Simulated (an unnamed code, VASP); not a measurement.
# Mg2Si: VASP beside the unnamed code, part 2 of 2

Wanted: the spread between two codes on one cell, functional and k mesh. The cell is taken from a series of runs on this material, whose earlier steps may have relaxed, scaled, displaced or heated it; both programs get it as it stands.

VASP 6.6.1 and the unnamed code.

So far: Set-up; the unnamed code: single point, HF with an exact-exchange share of 1.

### Step 3. VASP: single point, HF with an exact-exchange share of 1

Level of this step: HF; plane waves and PAW (Mg, Si) (VASP).

The same cell, functional and mesh now go to VASP, with its own data sets.

Lines of VASP's logs that name or quote its potential files are left out.

The run reads the wave functions of an earlier VASP run, which isn't shown here.

Input file INCAR:

```
SYSTEM = Mg2Si
PREC = Accurate
ENCUT = 400
EDIFF = 1E-06
NELM = 100
ISMEAR = 0
SIGMA = 0.01
LREAL = .FALSE.
ALGO = Normal
LHFCALC = .TRUE.
AEXX = 1
GGA = PE
ALDAC = 0
AGGAC = 0
LASPH = .TRUE.
NBANDS = 10
PRECFOCK = Fast
LORBIT = 11
LWAVE = .FALSE.
LCHARG = .FALSE.
KPAR = 8
ISIF = 2
```

Input file POSCAR:

```
Mg2Si
1.0
    0.0000000000      3.1750000000      3.1750000000
    3.1750000000      0.0000000000      3.1750000000
    3.1750000000      3.1750000000      0.0000000000
Mg Si
2 1
Direct
    0.2500000000      0.2500000000      0.2500000000
    0.7500000000      0.7500000000      0.7500000000
    0.0000000000      0.0000000000      0.0000000000
```

Input file KPOINTS:

```
Automatic mesh
0
Gamma
4 4 4
0 0 0
```

PAW data sets: Mg and Si (PBE family, release 64).

Command:

```sh
mpirun -np 8 vasp_std
```

Numbers of over 12 decimals in the logs are rounded to 6 here.

Log:

```text
[banner, memory and clock lines left out]
running    8 mpi-ranks, on    1 nodes
 distrk:  each k-point on    1 cores,    8 groups
 distr:  one band on    1 cores,    1 groups

 POSCAR found type information on POSCAR MgSi
 POSCAR found :  2 types and       3 ions
|                                                                             |
|           W    W    AA    RRRRR   N    N  II  N    N   GGGG   !!!           |
|           W    W   A  A   R    R  NN   N  II  NN   N  G    G  !!!           |
|           W    W  A    A  R    R  N N  N  II  N N  N  G       !!!           |
|           W WW W  AAAAAA  RRRRR   N  N N  II  N  N N  G  GGG   !            |
|           WW  WW  A    A  R   R   N   NN  II  N   NN  G    G                |
|           W    W  A    A  R    R  N    N  II  N    N   GGGG   !!!           |
|                                                                             |
|     For optimal performance we recommend to set                             |
|       NCORE = 2 up to number-of-cores-per-socket                            |
|     NCORE specifies how many cores store one orbital (NPAR=cpu/NCORE).      |
|     This setting can greatly improve the performance of VASP for DFT.       |
|     The default, NCORE=1 might be grossly inefficient on modern             |
|     multi-core architectures or massively parallel machines. Do your        |
|     Unfortunately you need to use the default for GW and RPA                |
|     calculations (for HF NCORE is supported but not extensively tested      |
|     yet).                                                                   |
|                                                                             |

 LDA part: xc-table for (Slater+PW92), standard interpolation
 found WAVECAR, reading the header
 POSCAR, INCAR and KPOINTS ok, starting setup
 FFT: planning ... GRIDC
 FFT: planning ... GRID_SOFT
 FFT: planning ... GRID
 reading WAVECAR
 the WAVECAR file was read successfully
 initial charge from wavefunction
 entering main loop
       N       E                     dE             d eps       ncg     rms          rms(c)
DAV:   1    -0.116178848698E+02   -0.11618E+02   -0.44242E+00   160   0.137E+01    0.114E+01
DAV:   2    -0.117772703363E+02   -0.15939E+00   -0.48756E-01   182   0.424E+00    0.100E+01
DAV:   3    -0.117866501911E+02   -0.93799E-02   -0.66937E-02   188   0.142E+00    0.666E+00
DAV:   4    -0.117792480827E+02    0.74021E-02   -0.66120E-03   162   0.466E-01    0.402E+00
DAV:   5    -0.117756949541E+02    0.35531E-02   -0.50211E-03   164   0.375E-01    0.240E+00
DAV:   6    -0.117754046742E+02    0.29028E-03   -0.46479E-03   164   0.346E-01    0.141E+00
DAV:   7    -0.117757636744E+02   -0.35900E-03   -0.23812E-03   170   0.254E-01    0.795E-01
DAV:   8    -0.117758502105E+02   -0.86536E-04   -0.70806E-04   184   0.146E-01    0.422E-01
DAV:   9    -0.117757640354E+02    0.86175E-04   -0.99203E-05   176   0.605E-02    0.231E-01
DAV:  10    -0.117757015249E+02    0.62511E-04   -0.59135E-05   164   0.407E-02    0.123E-01
DAV:  11    -0.117756926584E+02    0.88665E-05   -0.75870E-05   166   0.434E-02    0.648E-02
DAV:  12    -0.117757006704E+02   -0.80120E-05   -0.45777E-05   166   0.335E-02    0.337E-02
DAV:  13    -0.117757046431E+02   -0.39727E-05   -0.14227E-05   166   0.192E-02    0.194E-02
DAV:  14    -0.117757041424E+02    0.50065E-06   -0.16786E-06   106   0.745E-03
   1 F= -.11775704E+02 E0= -.11775704E+02  d E =-.529486E-20
```

OUTCAR, selected parts (step 3):

```text
ion  position               nearest neighbor table
   1  0.250  0.250  0.250-   3 2.75   3 2.75   3 2.75   3 2.75   2 3.17   2 3.17   2 3.17   2 3.17
                             2 3.17   2 3.17
   2  0.750  0.750  0.750-   3 2.75   3 2.75   3 2.75   3 2.75   1 3.17   1 3.17   1 3.17   1 3.17
                             1 3.17   1 3.17
   3  0.000  0.000  0.000-   2 2.75   2 2.75   2 2.75   1 2.75   1 2.75   1 2.75   2 2.75   1 2.75

  LATTYP: Found a face centered cubic cell.
 ALAT       =     6.3500000000

 Subroutine GETGRP returns: Found 48 space group operations
 (whereof 48 operations were pure point group operations)

The static configuration has the point symmetry O_h .

 Found      8 irreducible k-points:

   k-points           NKPTS =      8   k-points in BZ     NKDIM =     64   number of bands    NBANDS=     10

   dimension x,y,z NGX =    30 NGY =   30 NGZ =   30
   dimension x,y,z NGXF=    60 NGYF=   60 NGZF=   60

   ENCUT  =  400.0 eV  29.40 Ry    5.42 a.u.   7.32  7.32  7.32*2*pi/ulx,y,z

   NELECT =       8.0000    total number of electrons

 k-points in reciprocal lattice and weights: Automatic mesh
   0.00000000  0.00000000  0.00000000       0.016
   0.25000000  0.00000000  0.00000000       0.125
   0.50000000  0.00000000  0.00000000       0.062
   0.25000000  0.25000000  0.00000000       0.094
   0.50000000  0.25000000  0.00000000       0.375
  -0.25000000  0.25000000  0.00000000       0.188
   0.50000000  0.50000000  0.00000000       0.047
  -0.25000000  0.50000000  0.25000000       0.094

  exchange ACFDT corr.  =         0.00000000  see jH, gK, PRB 81, 115126

 average (electrostatic) potential at core
       1 -18.2524       2 -18.2524       3 -66.8013

 E-fermi :   2.2448

 k-point     1 :       0.0000    0.0000    0.0000
  band No.  band energies     occupation
      1     -11.3991      2.00000
      2       2.1828      2.00000
      3       2.1828      2.00000
      4       2.1828      2.00000
      5      10.0524      0.00000
      6      10.2966      0.00000
      7      10.2966      0.00000
      8      10.2966      0.00000
      9      14.1942      0.00000
    ...

 k-point     2 :       0.2500    0.0000    0.0000
  band No.  band energies     occupation
      1     -10.6074      2.00000
      2      -1.5851      2.00000
      3       1.6056      2.00000
      4       1.6056      2.00000
      5       9.4945      0.00000
      6      10.8844      0.00000
      7      10.8844      0.00000
      8      13.3158      0.00000
      9      13.4762      0.00000
    ...

 k-point     3 :       0.5000    0.0000    0.0000
  band No.  band energies     occupation
      1      -9.3162      2.00000
      2      -4.6182      2.00000
      3       1.1708      2.00000
      4       1.1708      2.00000
      5       9.0325      0.00000
      6      10.2821      0.00000
      7      10.2821      0.00000
      8      13.4095      0.00000
      9      17.1724      0.00000
    ...

  Total        0.8071049      0.8071049      0.8071049      0.0000000      0.0000000     -0.0000000
  in kB       20.2013019     20.2013019     20.2013019      0.0000000      0.0000000     -0.0000000
  external PRESSURE =      20.2013019 kB  Pullay stress =       0.0000000 kB

  energy-cutoff  :      400.00
  volume of cell :       64.01
      direct lattice vectors                 reciprocal lattice vectors
     0.000000000  3.175000000  3.175000000    -0.157480315  0.157480315  0.157480315
     3.175000000  0.000000000  3.175000000     0.157480315 -0.157480315  0.157480315
     3.175000000  3.175000000  0.000000000     0.157480315  0.157480315 -0.157480315

 POSITION                                       TOTAL-FORCE (eV/Angst)
 -----------------------------------------------------------------------------------
      1.58750      1.58750      1.58750         0.000000      0.000000      0.000000
      4.76250      4.76250      4.76250        -0.000000     -0.000000     -0.000000
      0.00000      0.00000      0.00000         0.000000      0.000000      0.000000
 -----------------------------------------------------------------------------------
    total drift:                                0.000000      0.000000      0.000000

  FREE ENERGIE OF THE ION-ELECTRON SYSTEM (eV)
  ---------------------------------------------------
  free  energy   TOTEN  =       -11.7757041424 eV

  energy  without entropy=      -11.7757041424  energy(sigma->0) =      -11.77570414

 total charge
# of ion       s       p       d       tot
------------------------------------------
    1        0.166   0.150   0.025   0.341
    2        0.166   0.150   0.025   0.341
    3        0.786   1.089   0.000   1.876
--------------------------------------------------
tot          1.118   1.389   0.051   2.558

[... 3 further parts left out ...]
```

The run ends at a pressure of 2.02 GPa.

### Step 4. Side by side

Known differences besides the potentials themselves: exact exchange at q = 0 is treated differently, which shows on coarse meshes; VASP keeps PBE cores, the unnamed code makes them for the functional; fixed occupations in the unnamed code, narrow Gaussian smearing in VASP; the data sets hold 24 valence electrons in the unnamed code (on its PAW soft_1 files) and 8 in VASP; the cutoff is 420 eV in the unnamed code and 400 eV in VASP; VASP takes a coarser grid for exact exchange (PRECFOCK = Fast). Total energies have different zeros and are not compared.

Both answers:

```csv
quantity,unnamed code,VASP,difference
gap on the k mesh (eV),5.022,5.155,-0.133
```

A gap on the mesh is an upper bound, since the band edges may lie between its points.

### Step 5. Outcome

| Property | Result |
| --- | --- |
| difference in gap on the k mesh (single point, HF with an exact-exchange share of 1) | -0.13 eV |

**Reading.** The difference in gap on the k mesh is -0.13 eV (single point, HF with an exact-exchange share of 1), beyond the 0.08 eV picked in this series as the mark of a large difference. The data sets hold unlike numbers of valence electrons (24 in the unnamed code and 8 in VASP), so part of the differences may come from the potentials. What causes the difference of the single point, HF with an exact-exchange share of 1 pair stays open here. Such differences can come from data sets, numerical settings and the points named under the comparisons, not from the functional's error against experiment.

[Lines on the potential files, build, host, timing and source positions are cut from VASP's logs without a mark.]

[Logs are printed without paths, hosts, clocks, repeated set-up lines and the standing remarks that a program may print on its own settings, such as how far it seeks lower states.]

[Hosts, paths, dates, database ids (printed as entryN), source tags and the programs' standing remarks are cut or masked in the printed files.]

[VASP runs that did not converge can be left out without a line of their own.]
